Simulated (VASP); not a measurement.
## SiTe2: equation of state with r2SCAN

Crystal: SiTe2.

```xyz
3
Lattice="3.7942 0.0000 0.0000 -1.8971 3.2859 0.0000 0.0000 0.0000 7.0521" Properties=species:S:1:pos:R:3 pbc="T T T"
Te    1.8971    1.0953    1.6124
Te    0.0000    2.1906    5.4397
Si    0.0000    0.0000    0.0000
```

The cell comes from a database or a generator and needn't be the stable form of this composition.

* Program: VASP 6.6.1
* Task: equation of state
* Functional: r2SCAN
* Potentials or basis: VASP PAW PBE potentials, release 64 (Te, Si)
* Cutoff: 520 eV
* k mesh: 8 × 8 × 4
* Occupations: fermi-dirac, width 0.05 eV
* Spin: no spin polarisation
* Ladder: gaps
* Further INCAR settings: ALGO = Normal; EDIFF = 1e-06

| Property | Result |
| --- | --- |
| Equilibrium volume | 29.31 Å³/atom |
| Bulk modulus at fixed shape and positions | 57 GPa |
| Pressure derivative of the bulk modulus | 4.6 (rough: it moves with the points fitted) |

Energy against volume, from the lowest point:
| volume (Å³/atom) | energy (meV/atom) |
| --- | --- |
| 28.135 | 8.99 |
| 28.721 | 2.18 |
| 29.307 | 0.00 |
| 29.893 | 1.97 |
| 30.479 | 7.64 |

All runs of the series together: 6.6 min on 1 thread of Intel(R) Xeon(R) 6975P-C (Granite Rapids) (shared host).

Caveat: the cell was scaled at fixed shape and fractional positions, which overstates the stiffness of a crystal with free parameters, most of all of layers and chains; the PAW data sets were made with another functional, which shifts forces and pressure a little. Spin-orbit coupling is left out, which matters for the levels of Te.
